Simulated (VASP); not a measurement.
# NiS2 (Vaesite) (Pa-3) in VASP: reference runs

How does NiS2 (Vaesite) come out in PBEsol? The cell is run as given.

Program: VASP 6.6.1. These are calculated values, not measurements. Logs are shortened: lines on timing, memory, paths and dates and some standing lists are left out, and cuts for length are marked.

### 1 Starting point

Symmetry: Pa-3, No. 205, cubic system. Conventional cell: a = 5.687 Å, b = 5.687 Å, c = 5.687 Å, α = 90.00°, β = 90.00°, γ = 90.00°. Ni (site symmetry -3) is surrounded by 6 S at 2.40 Å. Around S (site symmetry 3) lie 1 S at 2.06 Å.

### 2 Single point, PBEsol, collinear spin, ferromagnetic start

INCAR

```
SYSTEM = NiS2
PREC = Accurate
ENCUT = 520
EDIFF = 1E-7
ISMEAR = -1
SIGMA = 0.05
LREAL = .False.
LASPH = .True.
NELM = 100
ALGO = Normal
ISIF = 2
LWAVE = .False.
LCHARG = .False.
ISPIN = 2
MAGMOM = 1 1 1 1 0 0 0 0 0 0 0 0
LORBIT = 11
LMAXMIX = 4
GGA = PS
NBANDS = 60
KPAR = 4
```

KPOINTS

```
Automatic mesh
0
Gamma
  5 5 5
  0 0 0
```

POSCAR

```
NiS2
1.0
    5.6873000000      0.0000000000      0.0000000000
    0.0000000000      5.6873000000      0.0000000000
    0.0000000000      0.0000000000      5.6873000000
Ni S
4 8
Direct
    0.0000000000      0.5000000000      0.5000000000
    0.5000000000      0.5000000000      0.0000000000
    0.5000000000      0.0000000000      0.5000000000
    0.0000000000      0.0000000000      0.0000000000
    0.3955000000      0.1045000000      0.8955000000
    0.1045000000      0.8955000000      0.3955000000
    0.8955000000      0.3955000000      0.1045000000
    0.6045000000      0.6045000000      0.6045000000
    0.6045000000      0.8955000000      0.1045000000
    0.8955000000      0.1045000000      0.6045000000
    0.1045000000      0.6045000000      0.8955000000
    0.3955000000      0.3955000000      0.3955000000
```

Potentials or basis: VASP PAW PBE potentials, release 64 (Ni, S).

Started as:

```console
cat potpaw_PBE.64/Ni/POTCAR potpaw_PBE.64/S/POTCAR > POTCAR
mpirun -np 4 vasp_std > vasp.out
```

OUTCAR:

```text
SYSTEM = NiS2
   PREC = Accurate
   ENCUT = 520
   EDIFF = 1E-7
   ISMEAR = -1
   LREAL = .False.
   LASPH = .True.
   NELM = 100
   ISIF = 2
   ISPIN = 2
   LORBIT = 11
   GGA = PS

 ion  position               nearest neighbor table
   1  0.000  0.500  0.500-   6 2.40   7 2.40   8 2.40  10 2.40  11 2.40  12 2.40
   2  0.500  0.500  0.000-   5 2.40   7 2.40   8 2.40   9 2.40  11 2.40  12 2.40
   3  0.500  0.000  0.500-   5 2.40   6 2.40   8 2.40   9 2.40  10 2.40  12 2.40
   4  0.000  0.000  0.000-   5 2.40   6 2.40   7 2.40   9 2.40  10 2.40  11 2.40
   5  0.395  0.105  0.895-   9 2.06   3 2.40   4 2.40   2 2.40
   6  0.105  0.895  0.395-  10 2.06   3 2.40   4 2.40   1 2.40
   7  0.895  0.395  0.105-  11 2.06   2 2.40   4 2.40   1 2.40
   8  0.605  0.605  0.605-  12 2.06   2 2.40   3 2.40   1 2.40
   9  0.605  0.895  0.105-   5 2.06   3 2.40   4 2.40   2 2.40
  10  0.895  0.105  0.605-   6 2.06   3 2.40   4 2.40   1 2.40
  11  0.105  0.605  0.895-   7 2.06   2 2.40   4 2.40   1 2.40
  12  0.395  0.395  0.395-   8 2.06   2 2.40   3 2.40   1 2.40

  LATTYP: Found a simple cubic cell.
 ALAT       =     5.6873000000

  Lattice vectors:

 A1 = (   5.6873000000,   0.0000000000,   0.0000000000)
 A2 = (   0.0000000000,   5.6873000000,   0.0000000000)
 A3 = (   0.0000000000,   0.0000000000,   5.6873000000)

Analysis of symmetry for initial positions (statically):
=====================================================================
 Subroutine PRICEL returns:
 Original cell was already a primitive cell.

 Routine SETGRP: Setting up the symmetry group for a
 simple cubic supercell.

 Subroutine GETGRP returns: Found 24 space group operations
 (whereof  6 operations were pure point group operations)
 out of a pool of 48 trial point group operations.

The static configuration has the point symmetry S_6 .
 The point group associated with its full space group is T_h .

Analysis of symmetry for dynamics (positions and initial velocities):
=====================================================================
 Subroutine PRICEL returns:
 Original cell was already a primitive cell.

 Routine SETGRP: Setting up the symmetry group for a
 simple cubic supercell.

 Subroutine GETGRP returns: Found 24 space group operations
 (whereof  6 operations were pure point group operations)
 out of a pool of 48 trial point group operations.

The dynamic configuration has the point symmetry S_6 .
 The point group associated with its full space group is T_h .

Analysis of structural, dynamic, and magnetic symmetry:
=====================================================================
 Subroutine PRICEL returns:
 Original cell was already a primitive cell.

[... 179 lines left out ...]
      6      -4.7031      1.00000
[... 638 lines left out ...]
     55      12.3797      0.00000
     56      12.6826      0.00000
 Fermi energy:         7.4741511352

 spin component 2

 k-point     1 :       0.0000    0.0000    0.0000
  band No.  band energies     occupation
      1      -9.4853      1.00000
      2      -8.1210      1.00000
      3      -8.1210      1.00000
      4      -8.1210      1.00000
      5      -4.7030      1.00000
      6      -4.7030      1.00000
[... 638 lines left out ...]
     55      12.3797      0.00000
     56      12.6827      0.00000
 [bands above 56 left out]

------------------------ aborting loop because EDIFF is reached ----------------------------------------

  FORCE on cell =-STRESS in cart. coord.  units (eV):
  Direction    XX          YY          ZZ          XY          YZ          ZX
  --------------------------------------------------------------------------------------
  -------------------------------------------------------------------------------------
  Total       -9.3617978     -9.3617978     -9.3617978     -0.0000000      0.0000000      0.0000000
  in kB      -81.5363797    -81.5363797    -81.5363797     -0.0000000      0.0000000      0.0000000
  external PRESSURE =     -81.5363797 kB  Pullay stress =       0.0000000 kB

 VOLUME and BASIS-vectors are now :
 -----------------------------------------------------------------------------
  energy-cutoff  :      520.00
  volume of cell :      183.96
      direct lattice vectors                 reciprocal lattice vectors
     5.687300000  0.000000000  0.000000000     0.175830359  0.000000000  0.000000000
     0.000000000  5.687300000  0.000000000     0.000000000  0.175830359  0.000000000
     0.000000000  0.000000000  5.687300000     0.000000000  0.000000000  0.175830359

 POSITION                                       TOTAL-FORCE (eV/Angst)
 -----------------------------------------------------------------------------------
      0.00000      2.84365      2.84365         0.000000      0.000000      0.000000
      2.84365      2.84365      0.00000         0.000000      0.000000      0.000000
      2.84365      0.00000      2.84365         0.000000      0.000000      0.000000
      0.00000      0.00000      0.00000         0.000000      0.000000      0.000000
      2.24933      0.59432      5.09298        -0.208292      0.208292     -0.208292
      0.59432      5.09298      2.24933         0.208292     -0.208292     -0.208292
      5.09298      2.24933      0.59432        -0.208292     -0.208292      0.208292
      3.43797      3.43797      3.43797         0.208292      0.208292      0.208292
      3.43797      5.09298      0.59432         0.208292     -0.208292      0.208292
      5.09298      0.59432      3.43797        -0.208292      0.208292      0.208292
      0.59432      3.43797      5.09298         0.208292      0.208292     -0.208292
      2.24933      2.24933      2.24933        -0.208292     -0.208292     -0.208292
 -----------------------------------------------------------------------------------
    total drift:                                0.000000     -0.000000     -0.000000

  FREE ENERGIE OF THE ION-ELECTRON SYSTEM (eV)
  ---------------------------------------------------
  free  energy   TOTEN  =       -63.5838407811 eV

  energy  without entropy=      -63.5169543427  energy(sigma->0) =      -63.55039756

 total charge

# of ion       s       p       d       tot
------------------------------------------
    1        0.382   0.440   8.369   9.191
    2        0.382   0.440   8.369   9.191
    3        0.382   0.440   8.369   9.191
    4        0.382   0.440   8.369   9.191
    5        1.358   2.241   0.000   3.599
    6        1.358   2.241   0.000   3.599
    7        1.358   2.241   0.000   3.599
    8        1.358   2.241   0.000   3.599
    9        1.358   2.241   0.000   3.599
   10        1.358   2.241   0.000   3.599
   11        1.358   2.241   0.000   3.599
   12        1.358   2.241   0.000   3.599
--------------------------------------------------
tot         12.393  19.692  33.474  65.559

 magnetization (x)

# of ion       s       p       d       tot
------------------------------------------
    1        0.000   0.000   0.000   0.000
    2        0.000   0.000   0.000   0.000
    3        0.000   0.000   0.000   0.000
    4        0.000   0.000   0.000   0.000
    5        0.000   0.000   0.000   0.000
    6        0.000   0.000   0.000   0.000
    7        0.000   0.000   0.000   0.000
    8        0.000   0.000   0.000   0.000
    9        0.000   0.000   0.000   0.000
   10        0.000   0.000   0.000   0.000
   11        0.000   0.000   0.000   0.000
   12        0.000   0.000   0.000   0.000
--------------------------------------------------
tot          0.000   0.000   0.000   0.000
```

OSZICAR:

```text
N       E                     dE             d eps       ncg     rms          rms(c)
DAV:   1     0.781438884763E+03    0.78144E+03   -0.37094E+04  2640   0.154E+03
DAV:   2     0.450399782734E+02   -0.73640E+03   -0.70029E+03  2668   0.383E+02
DAV:   3    -0.611521655246E+02   -0.10619E+03   -0.99964E+02  3168   0.151E+02
[... 11 lines left out ...]
DAV:  15    -0.635838146901E+02   -0.27013E-04   -0.91846E-05  3892   0.825E-02    0.430E-02
DAV:  16    -0.635838324022E+02   -0.17712E-04   -0.25847E-05  3760   0.431E-02    0.295E-02
DAV:  17    -0.635838396558E+02   -0.72536E-05   -0.12060E-05  3688   0.438E-02    0.142E-02
DAV:  18    -0.635838406040E+02   -0.94822E-06   -0.45022E-06  3464   0.131E-02    0.574E-03
DAV:  19    -0.635838407323E+02   -0.12825E-06   -0.24039E-07  1944   0.381E-03    0.371E-03
DAV:  20    -0.635838407811E+02   -0.48820E-07   -0.71155E-08  1624   0.303E-03
   1 F= -.63583841E+02 E0= -.63550398E+02  d E =-.668864E-01  mag=     0.0004
```

stdout:

```text
POSCAR found type information on POSCAR NiS
 POSCAR found :  2 types and      12 ions
 scaLAPACK will be used
 -----------------------------------------------------------------------------
|                                                                             |
|                                                                             |
|     You enforced a specific xc type in the INCAR file but a different       |
|     I HOPE YOU KNOW WHAT YOU ARE DOING!                                     |
|                                                                             |
 -----------------------------------------------------------------------------

 LDA part: xc-table for (Slater+PW92), standard interpolation
 POSCAR, INCAR and KPOINTS ok, starting setup
 FFT: planning ... GRIDC
 FFT: planning ... GRID_SOFT
 FFT: planning ... GRID
 WAVECAR not read
 entering main loop
```

Wall time 68 s (4 MPI ranks of Intel Xeon 6975P-C (Granite Rapids), shared host); peak memory 0.41 GiB.

What came out:

| Quantity | Value |
| --- | --- |
| Free energy | -63.5838 eV |
| Pressure | -8.2 GPa |
| Largest force | 0.361 eV/Å |
| Band gap on the k mesh | none (metal or under the smearing width) |
| Net moment | 0.00 μB per cell |
| Valence electrons inside the program's atomic spheres | Ni 9.19; S 3.60 |

Forces on the atoms (eV/Å):
```
Ni   0.000  0.000  0.000
Ni   0.000  0.000  0.000
Ni   0.000  0.000  0.000
Ni   0.000  0.000  0.000
S   -0.208  0.208 -0.208
S    0.208 -0.208 -0.208
S   -0.208 -0.208  0.208
S    0.208  0.208  0.208
S    0.208 -0.208  0.208
S   -0.208  0.208  0.208
S    0.208  0.208 -0.208
S   -0.208 -0.208 -0.208
```

Caveat: the PAW data sets were made with another functional, which shifts forces and pressure a little. With open d or f shells a metallic result of PBEsol can be an artefact of self-interaction; +U or a hybrid may open a gap.
